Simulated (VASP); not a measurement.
# ZrHBr (P-3m1) in VASP: single point with PBEsol

Aim: the single point of ZrHBr with PBEsol.

Program: VASP 6.6.1. These are calculated values, not measurements. Logs are shortened: lines on timing, memory, paths and dates and some standing lists are left out, and cuts for length are marked.

### 1 The cell of the first run

The structure is trigonal, space group P-3m1 (No. 164). Conventional cell: a = 3.389 Å, b = 3.389 Å, c = 10.043 Å, α = 90.00°, β = 90.00°, γ = 120.00°. Within 2.8 Å of Zr (site symmetry 3m) lie 4 H at 2.03 to 2.14 Å and 3 Br at 2.71 Å. H (site symmetry 3m) has 4 Zr at 2.03 to 2.14 Å and 3 H at 2.28 Å and 1 Br at 2.74 Å within 2.8 Å. Within 3.6 Å of Br (site symmetry 3m) lie 3 Zr at 2.71 Å and 1 H at 2.74 Å and 6 Br at 3.39 Å.

### 2 Single point, PBEsol

INCAR

```
SYSTEM = ZrHBr
ALGO = Normal
EDIFF = 1E-6
ENCUT = 500
GGA = PS
GGA_COMPAT = .False.
ISIF = 2
ISMEAR = -1
LASPH = .True.
LCHARG = .True.
LELF = .True.
LREAL = .False.
LVHAR = .True.
LWAVE = .False.
NBANDS = 29
NELM = 120
PREC = Accurate
SIGMA = 0.1
```

KPOINTS

```
k-points
0
Gamma
  8 8 3
  0 0 0
```

POSCAR

```
ZrHBr
1.0
    3.3885001425      0.0000000000      0.0000000000
   -1.6942505622      2.9345271866      0.0000000000
    0.0000000000      0.0000000000     10.0432543180
Zr H Br
2 2 2
Direct
    0.3333333333      0.6666666667      0.6439920000
    0.6666666667      0.3333333333      0.3560080000
    0.3333333333      0.6666666667      0.4416300000
    0.6666666667      0.3333333333      0.5583700000
    0.3333333333      0.6666666667      0.1688130000
    0.6666666667      0.3333333333      0.8311870000
```

Potentials or basis: VASP PAW PBE potentials, release 64 (Zr_sv, H, Br).

Run with:

```bash
> cat potpaw_PBE.64/Zr_sv/POTCAR potpaw_PBE.64/H/POTCAR potpaw_PBE.64/Br/POTCAR > POTCAR
> mpirun -np 1 vasp_std > vasp.out
```

OUTCAR:

```text
SYSTEM = ZrHBr
   EDIFF = 1E-6
   ENCUT = 500
   GGA = PS
   ISIF = 2
   ISMEAR = -1
   LASPH = .True.
   LREAL = .False.
   NELM = 120
   PREC = Accurate

 ion  position               nearest neighbor table
   1  0.333  0.667  0.644-   3 2.03   4 2.14   4 2.14   4 2.14   6 2.71   6 2.71   6 2.71   2 3.49
                             2 3.49   2 3.49
   2  0.667  0.333  0.356-   4 2.03   3 2.14   3 2.14   3 2.14   5 2.71   5 2.71   5 2.71   1 3.49
                             1 3.49   1 3.49
   3  0.333  0.667  0.442-   1 2.03   2 2.14   2 2.14   2 2.14
   4  0.667  0.333  0.558-   2 2.03   1 2.14   1 2.14   1 2.14
   5  0.333  0.667  0.169-   2 2.71   2 2.71   2 2.71
   6  0.667  0.333  0.831-   1 2.71   1 2.71   1 2.71

  LATTYP: Found a hexagonal cell.
 ALAT       =     3.3885001425
 C/A-ratio  =     2.9639232391

  Lattice vectors:

 A1 = (   3.3885001425,   0.0000000000,   0.0000000000)
 A2 = (  -1.6942505622,   2.9345271866,   0.0000000000)
 A3 = (   0.0000000000,   0.0000000000,  10.0432543180)

Analysis of symmetry for initial positions (statically):
=====================================================================
 Subroutine PRICEL returns:
 Original cell was already a primitive cell.

 Routine SETGRP: Setting up the symmetry group for a
 hexagonal supercell.

 Subroutine GETGRP returns: Found 12 space group operations
 (whereof 12 operations were pure point group operations)
 out of a pool of 24 trial point group operations.

The static configuration has the point symmetry D_3d.

Analysis of symmetry for dynamics (positions and initial velocities):
=====================================================================
 Subroutine PRICEL returns:
 Original cell was already a primitive cell.

 Routine SETGRP: Setting up the symmetry group for a
 hexagonal supercell.

 Subroutine GETGRP returns: Found 12 space group operations
 (whereof 12 operations were pure point group operations)
 out of a pool of 24 trial point group operations.

The dynamic configuration has the point symmetry D_3d.

 Subroutine INISYM returns: Found 12 space group operations
 (whereof 12 operations are pure point group operations),
 and found     1 'primitive' translations

[... 99 lines left out ...]
   ENCUT  =  500.0 eV  36.75 Ry    6.06 a.u.   6.18  6.18 18.31*2*pi/ulx,y,z
   NELM   =    120;   NELMIN=  2; NELMDL= -5     # of ELM steps
   EDIFF  = 0.1E-05   stopping-criterion for ELM
   LREAL  =      F    real-space projection
   EDIFFG = 0.1E-04   stopping-criterion for IOM
   NSW    =      0    number of steps for IOM
   IBRION =     -1    ionic relax: 0-MD 1-quasi-New 2-CG
   NFREE  =      0    steps in history (QN), initial steepest desc. (CG)
   ISIF   =      2    stress and relaxation
   ISYM   =      2    0-nonsym 1-usesym 2-fastsym
   POTIM  = 0.5000    time-step for ionic-motion
   TEBEG  =    0.0;   TEEND  =   0.0 temperature during run
   PSTRESS=    0.0 pullay stress
   NELECT =      40.0000    total number of electrons
   NUPDOWN=      -1.0000    fix difference up-down
   EMIN   =  10.00;   EMAX   =-10.00  energy-range for DOS
   EFERMI =   0.00;   METHOD = LEGACY
   ISMEAR =    -1;   SIGMA  =   0.10  broadening in eV -4-tet -1-fermi 0-gaus
   EFERMI_NEDOS =   21; number of points for ismear=-14 and -15
   IALGO  =     38    algorithm
   IMIX   =      4    mixing-type and parameters
     AMIX     =   0.40;   BMIX     =  1.00
     AMIX_MAG =   1.60;   BMIX_MAG =  1.00
  volume/ion in A,a.u.               =      16.64       112.32
  Fermi-wavevector in a.u.,A,eV,Ry     =   1.206762  2.280449 19.813803  1.456273
  Thomas-Fermi vector in A             =   2.342419
   LORBIT       =      0    0 simple, 1 ext, 2 COOP (PROOUT), +10 PAW based schemes
   GGA     = PS    functional components
   LHFCALC =     F    Hartree Fock is set to
   AEXX    =    0.0000 exact exchange contribution
   IVDW    =     0    specifies the selected vdW correction
   LEPSILON=     F    determine dielectric tensor
   LRPA    =     F    only Hartree local field effects (RPA)
 non-spin polarized calculation
  energy-cutoff  :      500.00
  volume of cell :       99.87
 maximum number of plane-waves:      2549
 NGX is ok and might be reduce to    28
   NGX = 13   NGY = 13   NGZ = 37

 number of electron      39.9999998 magnetization

 Free energy of the ion-electron system (eV)
  ---------------------------------------------------
  ext. energy  EPLUGINS =         0.00000000
  ---------------------------------------------------
  free energy    TOTEN  =       -34.00796288 eV

  energy without entropy =      -33.96068243  energy(sigma->0) =      -33.98432266

 E-fermi :   6.9617     XC(G=0): -10.3455

 val. band max:        6.9101722567   @ k =   0.1250   0.1250   0.3333
 cond. band min:       7.0085769519   @ k =   0.3750   0.2500   0.3333
 fundamental gap:      0.0984046952
 Fermi energy:         6.9616688782

 k-point     1 :       0.0000    0.0000    0.0000
  band No.  band energies     occupation
      1     -42.4828      2.00000
      2     -42.4544      2.00000
      3     -20.9072      2.00000
      4     -20.6329      2.00000
      5     -20.2871      2.00000
      6     -20.2871      2.00000
[... 757 lines left out ...]
     28      11.7671      0.00000
     29      12.4300      0.00000

 [... further k-points ...]

------------------------ aborting loop because EDIFF is reached ----------------------------------------

  FORCE on cell =-STRESS in cart. coord.  units (eV):
  Direction    XX          YY          ZZ          XY          YZ          ZX
  --------------------------------------------------------------------------------------
  -------------------------------------------------------------------------------------
  Total        0.1579775      0.1579775      0.4748919     -0.0000000      0.0000000      0.0000000
  in kB        2.5344623      2.5344622      7.6187770     -0.0000004      0.0000000      0.0000000
  external PRESSURE =       4.2292338 kB  Pullay stress =       0.0000000 kB

 VOLUME and BASIS-vectors are now :
 -----------------------------------------------------------------------------
  energy-cutoff  :      500.00
  volume of cell :       99.87
      direct lattice vectors                 reciprocal lattice vectors
     3.388500142  0.000000000  0.000000000     0.295115821  0.170385249  0.000000000
    -1.694250562  2.934527187  0.000000000     0.000000000  0.340770399  0.000000000
     0.000000000  0.000000000 10.043254318     0.000000000  0.000000000  0.099569320

 POSITION                                       TOTAL-FORCE (eV/Angst)
 -----------------------------------------------------------------------------------
     -0.00000      1.95635      6.46778        -0.000000      0.000000     -0.001994
      1.69425      0.97818      3.57548         0.000000     -0.000000      0.001994
     -0.00000      1.95635      4.43540         0.000000     -0.000000     -0.010624
      1.69425      0.97818      5.60785        -0.000000      0.000000      0.010624
     -0.00000      1.95635      1.69543         0.000000      0.000000     -0.041316
      1.69425      0.97818      8.34782        -0.000000      0.000000      0.041316
 -----------------------------------------------------------------------------------
    total drift:                                0.000000     -0.000000     -0.000000

  FREE ENERGIE OF THE ION-ELECTRON SYSTEM (eV)
  ---------------------------------------------------
  free  energy   TOTEN  =       -34.0079628848 eV

  energy  without entropy=      -33.9606824290  energy(sigma->0) =      -33.98432266
```

OSZICAR:

```text
N       E                     dE             d eps       ncg     rms          rms(c)
DAV:   1     0.332850402875E+03    0.33285E+03   -0.19856E+04  1450   0.127E+03
DAV:   2    -0.941923749643E+01   -0.34227E+03   -0.33421E+03  1769   0.346E+02
DAV:   3    -0.347612386667E+02   -0.25342E+02   -0.25091E+02  2330   0.775E+01
DAV:   4    -0.363044478586E+02   -0.15432E+01   -0.15362E+01  2202   0.164E+01
DAV:   5    -0.363597185193E+02   -0.55271E-01   -0.55262E-01  2109   0.223E+00    0.226E+01
DAV:   6    -0.343781051717E+02    0.19816E+01   -0.31186E+00  1713   0.962E+00    0.942E+00
DAV:   7    -0.340073882571E+02    0.37072E+00   -0.18295E+00  2119   0.666E+00    0.129E+00
DAV:   8    -0.340082901588E+02   -0.90190E-03   -0.14902E-01  1879   0.234E+00    0.803E-01
DAV:   9    -0.340079138466E+02    0.37631E-03   -0.10509E-02  1930   0.581E-01    0.259E-01
DAV:  10    -0.340079206843E+02   -0.68377E-05   -0.22660E-03  1882   0.296E-01    0.638E-02
DAV:  11    -0.340079110207E+02    0.96636E-05   -0.14561E-04  1919   0.828E-02    0.349E-02
DAV:  12    -0.340079593175E+02   -0.48297E-04   -0.70137E-05  1804   0.477E-02    0.877E-03
DAV:  13    -0.340079616146E+02   -0.22971E-05   -0.35259E-06  1791   0.115E-02    0.402E-03
DAV:  14    -0.340079628704E+02   -0.12558E-05   -0.15755E-06  1492   0.669E-03    0.129E-03
DAV:  15    -0.340079628848E+02   -0.14394E-07   -0.28359E-07  1156   0.301E-03
   1 F= -.34007963E+02 E0= -.33984323E+02  d E =-.472805E-01
```

It used 120 s of CPU time on 1 thread of Intel Xeon 8481C, with other jobs on the host.

Results:

```yaml
Free_energy: -34.0080 eV
Pressure: 0.4 GPa
Largest_force: 0.041 eV/Å
Band_gap_on_the_k_mesh: zero (bands 20 and 21 overlap by 0.43 eV)
```

Forces in eV/Å, atoms in the order of the input:
```
Zr   0.000  0.000 -0.002
Zr   0.000  0.000  0.002
H    0.000  0.000 -0.011
H    0.000  0.000  0.011
Br   0.000  0.000 -0.041
Br   0.000  0.000  0.041
```

Stress tensor (GPa, compression positive):
```
0.25 0.00 0.00
0.00 0.25 0.00
0.00 0.00 0.76
```

Levels at points of the mesh, in eV from the Fermi level:
| k point | band 17 | band 18 | band 19 | band 20 | band 21 | band 22 | band 23 | band 24 |
| --- | --- | --- | --- | --- | --- | --- | --- | --- |
| (0.00, 0.00, 0.00) | -3.30 | -3.30 | -1.17 | 0.18 | 0.18 | 0.57 | 0.57 | 2.16 |
| (0.50, 0.00, 0.00) | -4.27 | -4.10 | -1.81 | -0.91 | 1.02 | 2.31 | 2.45 | 2.71 |

Caveat: the PAW data sets were made with another functional, which shifts forces and pressure a little; this functional lacks dispersion, which binds layers or chains, so the pressure and a relaxed spacing across them are unreliable.

The gap in the log of VASP goes by the Fermi energy; the results here count the filled bands.